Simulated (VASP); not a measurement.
# CuB18N18 (a cell with a defect) in VASP: a series of runs

CuB18N18 (a cell with a defect) is run at these levels: PBE; tasks: single point.

Program: VASP 6.6.1. These are calculated values, not measurements. Logs are shortened: lines on timing, memory, paths and dates and some standing lists are left out, and cuts for length are marked.

**1. The cell of the first run**

The cell holds a defect, 37 atoms: a = 7.465 Å, b = 7.465 Å, c = 6.495 Å, α = 90.00°, β = 90.00°, γ = 120.00°.

**2. Single point, PBE**

Contents of INCAR:

```
SYSTEM = CuB18N18
PREC     = Accurate       ! precision mode
ENCUT    = 520            ! plane-wave cutoff, eV
EDIFF    = 1E-6           ! SCF threshold, eV
ISMEAR   = 0              ! smearing method
SIGMA    = 0.01           ! smearing width, eV
LREAL    = Auto         
LASPH    = .True.         ! aspherical terms in the spheres
NELM     = 120            ! most SCF steps
ALGO     = Normal         ! electronic algorithm
ISIF     = 2              ! what is computed and relaxed
LWAVE    = .False.        ! write WAVECAR
LCHARG   = .False.        ! write CHGCAR
GGA      = PE             ! functional
NBANDS   = 102            ! bands
NELECT   = 156.0        
GGA_COMPAT= .False.
```

Contents of KPOINTS:

```
Automatic mesh
0
Gamma
  1 1 1
  0.25 0.25 0.25
```

Contents of POSCAR:

```
CuB18N18
1.0
    7.4650312809      0.0000000000      0.0000000000
   -3.7325156404      6.4649067293      0.0000000000
    0.0000000000      0.0000000000      6.4954828800
B N Cu
18 18 1
Direct
    0.1448680331      0.1855845380      0.2368009378
    0.1884653002      0.1477487954      0.7631990622
    0.1449827501      0.5190432658      0.2302012812
    0.1878138056      0.4808505902      0.7694853457
    0.1455195277      0.8524827432      0.2305146543
    0.1883505832      0.8142900675      0.7697987188
    0.4786951611      0.1851993260      0.2272799430
    0.5213248865      0.1477894790      0.7734906790
    0.4771334563      0.5175266475      0.2265024419
    0.5201909581      0.4800237789      0.7719049704
    0.4772008403      0.8535433051      0.2126361365
    0.5196651538      0.8153201593      0.7959520725
    0.8120084468      0.1855438543      0.2265093210
    0.8546381722      0.1481340073      0.7727200570
    0.8136681795      0.5180131740      0.2040479275
    0.8561324930      0.4797900282      0.7873638635
    0.8131423752      0.8533095544      0.2280950296
    0.8561998770      0.8158066858      0.7734975581
    0.0782886160      0.2578128730      0.7614533430
    0.2550447173      0.0755204604      0.2385466570
    0.0790137255      0.5913418349      0.7679033243
    0.2545590439      0.4086302446      0.2354937353
    0.0787742894      0.9247030887      0.7645062647
    0.2543196078      0.7419914985      0.2320966757
    0.4106380633      0.2569922746      0.7652747901
    0.5888497922      0.0758481477      0.2271984924
    0.4108611816      0.5920369379      0.7809408743
    0.5893875150      0.4076445467      0.2196961059
    0.4105741642      0.9250623443      0.7759059929
    0.5874012916      0.7438037559      0.2070805708
    0.7444835411      0.2574851857      0.7728015076
    0.9226952701      0.0763410588      0.2347252099
    0.7459320417      0.5895295775      0.7929194292
    0.9227591692      0.4082709890      0.2240940071
    0.7439458183      0.9256887866      0.7803038941
    0.9224721517      0.7412963955      0.2190591257
    0.6666666667      0.6666666667      0.5000000000
```

Potentials or basis: VASP PAW PBE potentials, release 64 (B, N, Cu).

Command:

```bash
cat potpaw_PBE.64/B/POTCAR potpaw_PBE.64/N/POTCAR potpaw_PBE.64/Cu/POTCAR > POTCAR
mpirun -np 1 vasp_std > vasp.out
```

OUTCAR:

```text
SYSTEM = CuB18N18
   PREC = Accurate
   ENCUT = 520
   EDIFF = 1E-6
   ISMEAR = 0
   LREAL = Auto
   LASPH = .True.
   NELM = 120
   ISIF = 2
   GGA = PE
   NELECT = 156.0

 ion  position               nearest neighbor table
   1  0.145  0.186  0.237-  20 1.42  32 1.44  22 1.44
   2  0.188  0.148  0.763-  19 1.42  25 1.44  23 1.44
   3  0.145  0.519  0.230-  22 1.42  34 1.44  24 1.44
   4  0.188  0.481  0.769-  21 1.42  19 1.44  27 1.44
   5  0.146  0.852  0.231-  24 1.42  20 1.44  36 1.44
   6  0.188  0.814  0.770-  23 1.42  29 1.44  21 1.44
   7  0.479  0.185  0.227-  26 1.42  28 1.44  20 1.45
   8  0.521  0.148  0.773-  25 1.42  29 1.44  31 1.44
   9  0.477  0.518  0.227-  28 1.44  22 1.44  30 1.47  37 2.20
  10  0.520  0.480  0.772-  27 1.43  25 1.44  33 1.47  37 2.18
  11  0.477  0.854  0.213-  30 1.42  26 1.44  24 1.45
  12  0.520  0.815  0.796-  29 1.42  27 1.45  35 1.45
  13  0.812  0.186  0.227-  32 1.42  34 1.44  26 1.44
  14  0.855  0.148  0.773-  31 1.42  35 1.44  19 1.45
  15  0.814  0.518  0.204-  34 1.42  36 1.45  28 1.45
  16  0.856  0.480  0.787-  33 1.42  31 1.44  21 1.45
  17  0.813  0.853  0.228-  36 1.43  32 1.44  30 1.47  37 2.18
  18  0.856  0.816  0.773-  35 1.44  23 1.44  33 1.47  37 2.20
  19  0.078  0.258  0.761-   2 1.42   4 1.44  14 1.45
  20  0.255  0.076  0.239-   1 1.42   5 1.44   7 1.45
  21  0.079  0.591  0.768-   4 1.42   6 1.44  16 1.45
  22  0.255  0.409  0.235-   3 1.42   9 1.44   1 1.44
  23  0.079  0.925  0.765-   6 1.42  18 1.44   2 1.44
  24  0.254  0.742  0.232-   5 1.42   3 1.44  11 1.45
  25  0.411  0.257  0.765-   8 1.42   2 1.44  10 1.44
  26  0.589  0.076  0.227-   7 1.42  11 1.44  13 1.44
  27  0.411  0.592  0.781-  10 1.43   4 1.44  12 1.45
  28  0.589  0.408  0.220-   9 1.44   7 1.44  15 1.45
  29  0.411  0.925  0.776-  12 1.42   6 1.44   8 1.44
  30  0.587  0.744  0.207-  11 1.42  17 1.47   9 1.47  37 2.15
  31  0.744  0.257  0.773-  14 1.42  16 1.44   8 1.44
  32  0.923  0.076  0.235-  13 1.42   1 1.44  17 1.44
  33  0.746  0.590  0.793-  16 1.42  10 1.47  18 1.47  37 2.15
  34  0.923  0.408  0.224-  15 1.42   3 1.44  13 1.44
  35  0.744  0.926  0.780-  18 1.44  14 1.44  12 1.45
  36  0.922  0.741  0.219-  17 1.43   5 1.44  15 1.45
  37  0.667  0.667  0.500-  33 2.15  30 2.15  17 2.18  10 2.18  18 2.20   9 2.20

  LATTYP: Found a hexagonal cell.
 ALAT       =     7.4650312809
 C/A-ratio  =     0.8701213211

  Lattice vectors:

 A1 = (   7.4650312809,   0.0000000000,   0.0000000000)
 A2 = (  -3.7325156404,   6.4649067293,   0.0000000000)
 A3 = (   0.0000000000,   0.0000000000,   6.4954828800)

Analysis of symmetry for initial positions (statically):
=====================================================================
 Subroutine PRICEL returns:
 Original cell was already a primitive cell.

 Routine SETGRP: Setting up the symmetry group for a
 hexagonal supercell.

 Subroutine GETGRP returns: Found  2 space group operations
 (whereof  1 operations were pure point group operations)
 out of a pool of 24 trial point group operations.

The static configuration has the point symmetry C_1 .
 The point group associated with its full space group is S_2 .

Analysis of symmetry for dynamics (positions and initial velocities):
=====================================================================
 Subroutine PRICEL returns:
 Original cell was already a primitive cell.

 Routine SETGRP: Setting up the symmetry group for a
 hexagonal supercell.

 Subroutine GETGRP returns: Found  2 space group operations
 (whereof  1 operations were pure point group operations)
 out of a pool of 24 trial point group operations.

The dynamic configuration has the point symmetry C_1 .
 The point group associated with its full space group is S_2 .

 Subroutine INISYM returns: Found  2 space group operations
 (whereof  1 operations are pure point group operations),
 and found     1 'primitive' translations

----------------------------------------------------------------------------------------

                                     Primitive cell

  volume of cell :     313.4768

  direct lattice vectors                    reciprocal lattice vectors
     7.465031281  0.000000000  0.000000000     0.133957912  0.077340636  0.000000000
    -3.732515640  6.464906729  0.000000000     0.000000000  0.154681273  0.000000000
     0.000000000  0.000000000  6.495482880     0.000000000  0.000000000  0.153953142

  length of vectors
     7.465031281  7.465031281  6.495482880     0.154681273  0.154681273  0.153953142

  position of ions in fractional coordinates (direct lattice)
     0.144868033  0.185584538  0.236800938
     0.188465300  0.147748795  0.763199062
     0.144982750  0.519043266  0.230201281
     0.187813806  0.480850590  0.769485346
     0.145519528  0.852482743  0.230514654
     0.188350583  0.814290067  0.769798719
[... 29 lines left out ...]
     0.922472152  0.741296396  0.219059126
     0.666666667  0.666666667  0.500000000

  ion indices of the primitive-cell ions
   primitive index   ion index
                 1           1
                 2           2
                 3           3
                 4           4
                 5           5
                 6           6
[... 29 lines left out ...]
                36          36
                37          37

----------------------------------------------------------------------------------------

 KPOINTS: Automatic mesh

Automatic generation of k-mesh.
 Grid dimensions read from file:
 generate k-points for:    1    1    1

 Generating k-lattice:

  Cartesian coordinates                     Fractional coordinates (reciprocal lattice)
     0.133957912  0.077340636  0.000000000     1.000000000  0.000000000  0.000000000
     0.000000000  0.154681273  0.000000000     0.000000000  1.000000000  0.000000000
     0.000000000  0.000000000  0.153953142     0.000000000  0.000000000  1.000000000

  Length of vectors
     0.154681273  0.154681273  0.153953142

  Shift w.r.t. Gamma in fractional coordinates (k-lattice)
     0.250000000  0.250000000  0.250000000

 Subroutine IBZKPT returns following result:
 ===========================================

 Found      6 irreducible k-points:

 Following reciprocal coordinates:
            Coordinates               Weight
  0.250000  0.250000  0.250000      2.000000
 -0.250000  0.500000  0.250000      2.000000
  0.500000  0.250000  0.250000      2.000000
 -0.250000 -0.250000  0.250000      2.000000
  0.250000  0.500000  0.250000      2.000000
  0.500000 -0.250000  0.250000      2.000000
   k-points           NKPTS =      6   k-points in BZ     NKDIM =      6   number of bands    NBANDS=    102
   number of dos      NEDOS =    301   number of ions     NIONS =     37
   total plane-waves  NPLWV = 150528
   dimension x,y,z NGX =    56 NGY =   56 NGZ =   48
   dimension x,y,z NGXF=   112 NGYF=  112 NGZF=   96
   ions per type =              18  18   1
   NGX,Y,Z   is equivalent  to a cutoff of  12.47, 12.47, 12.29 a.u.
   NGXF,Y,Z  is equivalent  to a cutoff of  24.94, 24.94, 24.57 a.u.
 SYSTEM =  CuB18N18
   PREC   = accura    normal or accurate (medium, high low for compatibility)
   ISTART =      0    job   : 0-new  1-cont  2-samecut
   ICHARG =      2    charge: 1-file 2-atom 10-const
   ISPIN  =      1    spin polarized calculation?
   LNONCOLLINEAR =      F non collinear calculations
   LSORBIT =      F    spin-orbit coupling
   LASPH  =      T    aspherical Exc in radial PAW
   ENCUT  =  520.0 eV  38.22 Ry    6.18 a.u.  13.88 13.88 12.08*2*pi/ulx,y,z
   NELM   =    120;   NELMIN=  2; NELMDL= -5     # of ELM steps
   EDIFF  = 0.1E-05   stopping-criterion for ELM
   LREAL  =      T    real-space projection
   EDIFFG = 0.1E-04   stopping-criterion for IOM
   NSW    =      0    number of steps for IOM
   IBRION =     -1    ionic relax: 0-MD 1-quasi-New 2-CG
   NFREE  =      0    steps in history (QN), initial steepest desc. (CG)
   ISIF   =      2    stress and relaxation
   ISYM   =      2    0-nonsym 1-usesym 2-fastsym
   POTIM  = 0.5000    time-step for ionic-motion
   TEBEG  =    0.0;   TEEND  =   0.0 temperature during run
   PSTRESS=    0.0 pullay stress
   NELECT =     156.0000    total number of electrons
   NUPDOWN=      -1.0000    fix difference up-down
   EMIN   =  10.00;   EMAX   =-10.00  energy-range for DOS
   EFERMI =   0.00;   METHOD = LEGACY
   ISMEAR =     0;   SIGMA  =   0.01  broadening in eV -4-tet -1-fermi 0-gaus
   EFERMI_NEDOS =   21; number of points for ismear=-14 and -15
   IALGO  =     38    algorithm
   IMIX   =      4    mixing-type and parameters
     AMIX     =   0.40;   BMIX     =  1.00
     AMIX_MAG =   1.60;   BMIX_MAG =  1.00
  volume/ion in A,a.u.               =       8.47        57.17
  Fermi-wavevector in a.u.,A,eV,Ry     =   1.297322  2.451584 22.899223  1.683045
  Thomas-Fermi vector in A             =   2.428722
   LORBIT       =      0    0 simple, 1 ext, 2 COOP (PROOUT), +10 PAW based schemes
   GGA     = PE    functional components
   LHFCALC =     F    Hartree Fock is set to
   AEXX    =    0.0000 exact exchange contribution
   IVDW    =     0    specifies the selected vdW correction
   LEPSILON=     F    determine dielectric tensor
   LRPA    =     F    only Hartree local field effects (RPA)
 non-spin polarized calculation
 Gauss-broadening in eV      SIGMA  =   0.01
  energy-cutoff  :      520.00
  volume of cell :      313.48
 maximum number of plane-waves:      8452
   NGX = 27   NGY = 27   NGZ = 25

 number of electron     155.9999990 magnetization

 Free energy of the ion-electron system (eV)
  ---------------------------------------------------
  ext. energy  EPLUGINS =         0.00000000
  ---------------------------------------------------
  free energy    TOTEN  =      -308.78868192 eV

  energy without entropy =     -308.78868192  energy(sigma->0) =     -308.78868192

 E-fermi :   6.5007     XC(G=0): -10.6174

 val. band max:        6.4034844880   @ k =   0.5000  -0.2500   0.2500
 cond. band min:       7.0827360168   @ k =   0.5000  -0.2500   0.2500
 fundamental gap:      0.6792515288
 Fermi energy:         6.5006647422

 k-point     1 :       0.2500    0.2500    0.2500
  band No.  band energies     occupation
      1     -14.7213      2.00000
      2     -14.3596      2.00000
      3     -14.2032      2.00000
      4     -14.1058      2.00000
      5     -13.8889      2.00000
      6     -13.7738      2.00000
[... 547 lines left out ...]
     89       9.7544      0.00000
     90       9.8469      0.00000
 [bands above 90 left out]

------------------------ aborting loop because EDIFF is reached ----------------------------------------

  FORCE on cell =-STRESS in cart. coord.  units (eV):
  Direction    XX          YY          ZZ          XY          YZ          ZX
  --------------------------------------------------------------------------------------
  -------------------------------------------------------------------------------------
  Total       40.8788284     35.2574673     21.6856788     -5.4365571      0.0721635      0.0831541
  in kB      208.9313857    180.2006512    110.8353417    -27.7862028      0.3688271      0.4249998
  external PRESSURE =     166.6557928 kB  Pullay stress =       0.0000000 kB

 VOLUME and BASIS-vectors are now :
 -----------------------------------------------------------------------------
  energy-cutoff  :      520.00
  volume of cell :      313.48
      direct lattice vectors                 reciprocal lattice vectors
     7.465031281  0.000000000  0.000000000     0.133957912  0.077340636  0.000000000
    -3.732515640  6.464906729  0.000000000     0.000000000  0.154681273  0.000000000
     0.000000000  0.000000000  6.495482880     0.000000000  0.000000000  0.153953142

 POSITION                                       TOTAL-FORCE (eV/Angst)
 -----------------------------------------------------------------------------------
      0.38875      1.19979      1.53814        -0.120959      0.200457      0.061670
      0.85542      0.95518      4.95735         0.120959     -0.200457     -0.061670
     -0.85504      3.35557      1.49527        -0.195843      0.061805     -0.077756
     -0.39275      3.10865      4.99818         0.215095      0.040853      0.064911
     -2.09560      5.51122      1.49730        -0.215095     -0.040853     -0.064911
     -1.63331      5.26431      5.00021         0.195843     -0.061805      0.077756
[... 29 lines left out ...]
      4.11938      4.79241      1.42289         0.365784     -0.022315      0.021591
      2.48834      4.30994      3.24774        -0.000000     -0.000000     -0.000000
 -----------------------------------------------------------------------------------
    total drift:                                0.000053      0.000072      0.000003

  FREE ENERGIE OF THE ION-ELECTRON SYSTEM (eV)
  ---------------------------------------------------
  free  energy   TOTEN  =      -308.7886819221 eV

  energy  without entropy=     -308.7886819221  energy(sigma->0) =     -308.78868192
```

Wall time 11 min (1 thread of Intel Xeon Platinum 8259CL at 2.50GHz (Skylake/Cascade Lake), shared host); peak memory 0.45 GiB.

What came out:

- Free energy: -308.7887 eV
- Largest force: 0.367 eV/Å

Forces on the atoms (eV/Å):
```
B   -0.121  0.200  0.062
B    0.121 -0.200 -0.062
B   -0.196  0.062 -0.078
B    0.215  0.041  0.065
B   -0.215 -0.041 -0.065
B    0.196 -0.062  0.078
B   -0.141  0.050  0.083
B    0.173 -0.195 -0.010
B   -0.043  0.080  0.157
B    0.171 -0.166 -0.010
B   -0.047 -0.084  0.012
B    0.281  0.016  0.080
B   -0.173  0.195  0.010
B    0.141 -0.050 -0.083
B   -0.281 -0.016 -0.080
B    0.047  0.084 -0.012
B   -0.171  0.166  0.010
B    0.043 -0.080 -0.157
N   -0.120 -0.031 -0.024
N    0.120  0.031  0.024
N   -0.178  0.010  0.030
N    0.162 -0.201 -0.046
N   -0.162  0.201  0.046
N    0.178 -0.010 -0.030
N   -0.111  0.113  0.026
N    0.053  0.071  0.044
N   -0.366  0.022 -0.022
N    0.148  0.036 -0.121
N   -0.273  0.203 -0.095
N   -0.163 -0.024 -0.265
N   -0.053 -0.071 -0.044
N    0.111 -0.113 -0.026
N    0.163  0.024  0.265
N    0.273 -0.203  0.095
N   -0.148 -0.036  0.121
N    0.366 -0.022  0.022
Cu   0.000  0.000  0.000
```

Levels at points of the mesh, in eV from the Fermi level:
| k point | band 76 | band 77 | band 78 | band 79 | band 80 | band 81 |
| --- | --- | --- | --- | --- | --- | --- |
| (0.25, 0.25, 0.25) | -3.18 | -2.84 | -0.26 | 0.69 | 1.05 | 1.49 |

Caveat: the k points lie up to 0.97 Å⁻¹ apart; the cell carries a net charge on a neutralising background, which shifts energy and pressure; the cell is charged against a uniform background, so pressure and absolute levels hang on convention.

(Continued in part 2 of 3.)
